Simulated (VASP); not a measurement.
# Si (I4_1/amd) in VASP: further runs

The runs below take Si through single point, with RPBE, revPBE, BLYP, PBE.

Everything below comes from runs of VASP 6.6.1. Logs are shortened: lines on timing, memory, paths and dates and some standing lists are left out, and cuts for length are marked.

### Step 1. The cell of the first run

Symmetry: I4_1/amd, No. 141, tetragonal system. Conventional cell: a = 4.743 Å, b = 4.743 Å, c = 2.659 Å, α = 90.00°, β = 90.00°, γ = 90.00°. Si (site symmetry -4m2) has 10 Si at 2.46 to 3.10 Å within 3.3 Å.

### Step 2. Single point, RPBE

INCAR reads:

```
PREC = Accurate
ENCUT = 520
EDIFF = 1E-6
ISMEAR = -1
SIGMA = 0.05
LREAL = F
LASPH = T
NELM = 80
ALGO = Normal
ISIF = 2
LWAVE = F
LCHARG = F
GGA = RP
NBANDS = 11
```

KPOINTS reads:

```
regular mesh
0
Gamma
  11 11 11
```

POSCAR reads:

```
Si
1.0
   -2.3713723045      2.3713723045      1.3292653899
    2.3713723045     -2.3713723045      1.3292653899
    2.3713723045      2.3713723045     -1.3292653899
Si
2
Direct
    0.5000000000      0.5000000000      0.0000000000
    0.2500000000      0.7500000000      0.5000000000
```

Potentials or basis: VASP PAW PBE potentials, release 64 (Si).

On the command line:

```console
$ cat potpaw_PBE.64/Si/POTCAR > POTCAR
$ mpirun -np 1 vasp_std > vasp.out
```

OUTCAR:

```text
PREC = Accurate
   ENCUT = 520
   EDIFF = 1E-6
   ISMEAR = -1
   LREAL = F
   LASPH = T
   NELM = 80
   ISIF = 2
   GGA = RP

 ion  position               nearest neighbor table
   1  0.500  0.500  0.000-   2 2.46   2 2.46   2 2.46   2 2.46   2 3.10   2 3.10   2 3.10   2 3.10

   2  0.250  0.750  0.500-   1 2.46   1 2.46   1 2.46   1 2.46   1 3.10   1 3.10   1 3.10   1 3.10

  LATTYP: Found a body centered tetragonal cell.
 ALAT       =     4.7427446090
 C/A-ratio  =     0.5605468983

  Lattice vectors:

 A1 = (  -2.3713723045,   2.3713723045,   1.3292653899)
 A2 = (   2.3713723045,  -2.3713723045,   1.3292653899)
 A3 = (   2.3713723045,   2.3713723045,  -1.3292653899)

Analysis of symmetry for initial positions (statically):
=====================================================================
 Subroutine PRICEL returns:
 Original cell was already a primitive cell.

 Routine SETGRP: Setting up the symmetry group for a
 body centered tetragonal supercell.

 Subroutine GETGRP returns: Found 16 space group operations
 (whereof  8 operations were pure point group operations)
 out of a pool of 16 trial point group operations.

The static configuration has the point symmetry D_2d.
 The point group associated with its full space group is D_4h.

Analysis of symmetry for dynamics (positions and initial velocities):
=====================================================================
 Subroutine PRICEL returns:
 Original cell was already a primitive cell.

 Routine SETGRP: Setting up the symmetry group for a
 body centered tetragonal supercell.

 Subroutine GETGRP returns: Found 16 space group operations
 (whereof  8 operations were pure point group operations)
 out of a pool of 16 trial point group operations.

The dynamic configuration has the point symmetry D_2d.
 The point group associated with its full space group is D_4h.

 Subroutine INISYM returns: Found 16 space group operations
 (whereof  8 operations are pure point group operations),
 and found     1 'primitive' translations

----------------------------------------------------------------------------------------

                                     Primitive cell

  volume of cell :      29.9000

  direct lattice vectors                    reciprocal lattice vectors
    -2.371372304  2.371372304  1.329265390     0.000000000  0.210848376  0.376147610
     2.371372304 -2.371372304  1.329265390     0.210848376  0.000000000  0.376147610
     2.371372304  2.371372304 -1.329265390     0.210848376  0.210848376  0.000000000

  length of vectors
     3.607458896  3.607458896  3.607458896     0.431212317  0.431212317  0.298184633

  position of ions in fractional coordinates (direct lattice)
     0.500000000  0.500000000  0.000000000
     0.250000000  0.750000000  0.500000000

  ion indices of the primitive-cell ions
   primitive index   ion index
                 1           1
                 2           2

----------------------------------------------------------------------------------------

 KPOINTS: regular mesh

Automatic generation of k-mesh.
 Grid dimensions read from file:
 generate k-points for:   11   11   11

 Generating k-lattice:

  Cartesian coordinates                     Fractional coordinates (reciprocal lattice)
     0.000000000  0.019168034  0.034195237     0.090909091 -0.000000000  0.000000000
     0.019168034  0.000000000  0.034195237    -0.000000000  0.090909091  0.000000000
     0.019168034  0.019168034  0.000000000     0.000000000  0.000000000  0.090909091

  Length of vectors
     0.039201120  0.039201120  0.027107694

  Shift w.r.t. Gamma in fractional coordinates (k-lattice)
     0.000000000  0.000000000  0.000000000

 Subroutine IBZKPT returns following result:
 ===========================================

 Found    126 irreducible k-points:

 Following reciprocal coordinates:
            Coordinates               Weight
  0.000000  0.000000  0.000000      1.000000
  0.090909 -0.000000  0.000000      8.000000
  0.181818 -0.000000  0.000000      8.000000
  0.272727  0.000000 -0.000000      8.000000
  0.363636 -0.000000  0.000000      8.000000
  0.454545 -0.000000  0.000000      8.000000
[... 16 lines left out ...]
 -0.272727  0.181818  0.000000     16.000000
 -0.181818  0.181818  0.000000      4.000000
 [... further k-points ...]
   k-points           NKPTS =    126   k-points in BZ     NKDIM =    126   number of bands    NBANDS=     11
   number of dos      NEDOS =    301   number of ions     NIONS =      2
   total plane-waves  NPLWV =  21952
   dimension x,y,z NGX =    28 NGY =   28 NGZ =   28
   dimension x,y,z NGXF=    56 NGYF=   56 NGZF=   56
   ions per type =               2
   NGX,Y,Z   is equivalent  to a cutoff of  12.90, 12.90, 12.90 a.u.
   NGXF,Y,Z  is equivalent  to a cutoff of  25.81, 25.81, 25.81 a.u.
 SYSTEM =  unknown system
   PREC   = accura    normal or accurate (medium, high low for compatibility)
   ISTART =      0    job   : 0-new  1-cont  2-samecut
   ICHARG =      2    charge: 1-file 2-atom 10-const
   ISPIN  =      1    spin polarized calculation?
   LNONCOLLINEAR =      F non collinear calculations
   LSORBIT =      F    spin-orbit coupling
   LASPH  =      T    aspherical Exc in radial PAW
   ENCUT  =  520.0 eV  38.22 Ry    6.18 a.u.   6.71  6.71  6.71*2*pi/ulx,y,z
   NELM   =     80;   NELMIN=  2; NELMDL= -5     # of ELM steps
   EDIFF  = 0.1E-05   stopping-criterion for ELM
   LREAL  =      F    real-space projection
   EDIFFG = 0.1E-04   stopping-criterion for IOM
   NSW    =      0    number of steps for IOM
   IBRION =     -1    ionic relax: 0-MD 1-quasi-New 2-CG
   NFREE  =      0    steps in history (QN), initial steepest desc. (CG)
   ISIF   =      2    stress and relaxation
   ISYM   =      2    0-nonsym 1-usesym 2-fastsym
   POTIM  = 0.5000    time-step for ionic-motion
   TEBEG  =    0.0;   TEEND  =   0.0 temperature during run
   PSTRESS=    0.0 pullay stress
   NELECT =       8.0000    total number of electrons
   NUPDOWN=      -1.0000    fix difference up-down
   EMIN   =  10.00;   EMAX   =-10.00  energy-range for DOS
   EFERMI =   0.00;   METHOD = LEGACY
   ISMEAR =    -1;   SIGMA  =   0.05  broadening in eV -4-tet -1-fermi 0-gaus
   EFERMI_NEDOS =   21; number of points for ismear=-14 and -15
   IALGO  =     38    algorithm
   IMIX   =      4    mixing-type and parameters
     AMIX     =   0.40;   BMIX     =  1.00
     AMIX_MAG =   1.60;   BMIX_MAG =  1.00
  volume/ion in A,a.u.               =      14.95       100.89
  Fermi-wavevector in a.u.,A,eV,Ry     =   1.054908  1.993486 15.140973  1.112830
  Thomas-Fermi vector in A             =   2.190086
   LORBIT       =      0    0 simple, 1 ext, 2 COOP (PROOUT), +10 PAW based schemes
   GGA     = RP    functional components
   LHFCALC =     F    Hartree Fock is set to
   AEXX    =    0.0000 exact exchange contribution
   IVDW    =     0    specifies the selected vdW correction
   LEPSILON=     F    determine dielectric tensor
   LRPA    =     F    only Hartree local field effects (RPA)
 non-spin polarized calculation
  energy-cutoff  :      520.00
  volume of cell :       29.90
 maximum number of plane-waves:       815
   NGX = 13   NGY = 13   NGZ = 13

 number of electron       8.0000000 magnetization

 Free energy of the ion-electron system (eV)
  ---------------------------------------------------
  ext. energy  EPLUGINS =         0.00000000
  ---------------------------------------------------
  free energy    TOTEN  =        -9.65453539 eV

  energy without entropy =       -9.64770558  energy(sigma->0) =       -9.65112049

 E-fermi :   9.4838     XC(G=0): -10.9685

 val. band max:        9.4790744869   @ k =   0.3636   0.3636   0.0000
 cond. band min:       9.5039411381   @ k =   0.2727   0.0909   0.0000
 fundamental gap:      0.0248666511
 Fermi energy:         9.4838026155

 k-point     1 :       0.0000    0.0000    0.0000
  band No.  band energies     occupation
      1      -4.4348      2.00000
      2       7.0242      2.00000
      3       7.0242      2.00000
      4       7.7776      2.00000
      5      10.9838      0.00000
      6      16.9662      0.00000
      7      18.6716      0.00000
      8      18.6716      0.00000
      9      18.6761      0.00000
     10      19.6658      0.00000
     11      20.2304      0.00000

 k-point     2 :       0.0909   -0.0000    0.0000
  band No.  band energies     occupation
      1      -4.2133      2.00000
      2       6.4465      2.00000
      3       6.9174      2.00000
      4       8.7258      2.00000
      5      11.4920      0.00000
      6      15.7271      0.00000
      7      16.3678      0.00000
      8      18.0542      0.00000
      9      18.1463      0.00000
     10      19.2255      0.00000
     11      21.0850      0.00000

 k-point     3 :       0.1818   -0.0000    0.0000
  band No.  band energies     occupation
      1      -3.5509      2.00000
      2       5.9849      2.00000
      3       6.7801      2.00000
      4      10.1367      0.00000
      5      12.7728      0.00000
      6      13.0582      0.00000
      7      13.8795      0.00000
      8      16.2869      0.00000
      9      16.5667      0.00000
     10      17.8321      0.00000
     11      20.7954      0.00000

 k-point     4 :       0.2727    0.0000   -0.0000
  band No.  band energies     occupation
      1      -2.4536      2.00000
      2       5.8904      2.00000
      3       6.8360      2.00000
      4       9.1425      1.99783
      5      11.6520      0.00000
      6      12.8743      0.00000
      7      13.3824      0.00000
      8      15.3794      0.00000
      9      15.4478      0.00000
     10      16.7268      0.00000
     11      21.5215      0.00000
[... 239 lines left out ...]
 k-point    22 :      -0.3636    0.1818    0.0000
  band No.  band energies     occupation
      1      -2.7113      2.00000
      2       2.8997      2.00000
      3       7.2464      2.00000
      4      10.8167      0.00000
      5      12.1674      0.00000
      6      12.8041      0.00000
      7      14.3169      0.00000
      8      16.8647      0.00000
      9      17.0301      0.00000
     10      19.2887      0.00000
     11      20.8827      0.00000

 k-point    23 :      -0.2727    0.1818    0.0000
  band No.  band energies     occupation
      1      -3.5806      2.00000
      2       3.1690      2.00000
      3       7.3515      2.00000
      4      10.3060      0.00000
      5      13.2777      0.00000
      6      14.6748      0.00000
      7      15.3850      0.00000
      8      16.6450      0.00000
      9      17.1622      0.00000
     10      20.7484      0.00000
     11      21.4416      0.00000

 k-point    24 :      -0.1818    0.1818    0.0000
  band No.  band energies     occupation
      1      -4.0121      2.00000
      2       3.8424      2.00000
      3       7.4040      2.00000
      4       9.4455      1.36561
      5      13.5373      0.00000
      6      14.4487      0.00000
      7      16.7239      0.00000
      8      18.2520      0.00000
      9      18.8190      0.00000
     10      19.5575      0.00000
     11      21.0335      0.00000

 [... further k-points ...]
[... 5 lines left out ...]
  --------------------------------------------------------------------------------------
  -------------------------------------------------------------------------------------
  Total        0.9263095      0.9263095      0.5747200      0.0000000      0.0000000      0.0000000
  in kB       49.6358547     49.6358547     30.7960973      0.0000000      0.0000000      0.0000000
  external PRESSURE =      43.3559356 kB  Pullay stress =       0.0000000 kB

 VOLUME and BASIS-vectors are now :
 -----------------------------------------------------------------------------
  energy-cutoff  :      520.00
  volume of cell :       29.90
      direct lattice vectors                 reciprocal lattice vectors
    -2.371372304  2.371372304  1.329265390     0.000000000  0.210848376  0.376147610
     2.371372304 -2.371372304  1.329265390     0.210848376  0.000000000  0.376147610
     2.371372304  2.371372304 -1.329265390     0.210848376  0.210848376  0.000000000

 POSITION                                       TOTAL-FORCE (eV/Angst)
 -----------------------------------------------------------------------------------
      0.00000      0.00000      1.32927         0.000000      0.000000     -0.000000
      2.37137     -0.00000      0.66463        -0.000000     -0.000000      0.000000
 -----------------------------------------------------------------------------------
    total drift:                                0.000000      0.000000      0.000000

  FREE ENERGIE OF THE ION-ELECTRON SYSTEM (eV)
  ---------------------------------------------------
  free  energy   TOTEN  =        -9.6545353914 eV

  energy  without entropy=       -9.6477055813  energy(sigma->0) =       -9.65112049
```

Wall time 40 s (1 thread of Intel Xeon Platinum 8375C at 2.90GHz (Ice Lake), shared host); peak memory 0.17 GiB.

What came out:

| Item | Value |
| --- | --- |
| Free energy | -9.6545 eV |
| Pressure | 4.3 GPa |
| Band gap on the k mesh | zero (band 4 reaches 11.83 eV, above the bottom of band 5 at 5.81 eV) |

Stress tensor (GPa, compression positive):
```
4.96 0.00 0.00
0.00 4.96 0.00
0.00 0.00 3.08
```

Caveat: the PAW data sets were made with another functional, which shifts forces and pressure a little.

[end of part 1 of 2]
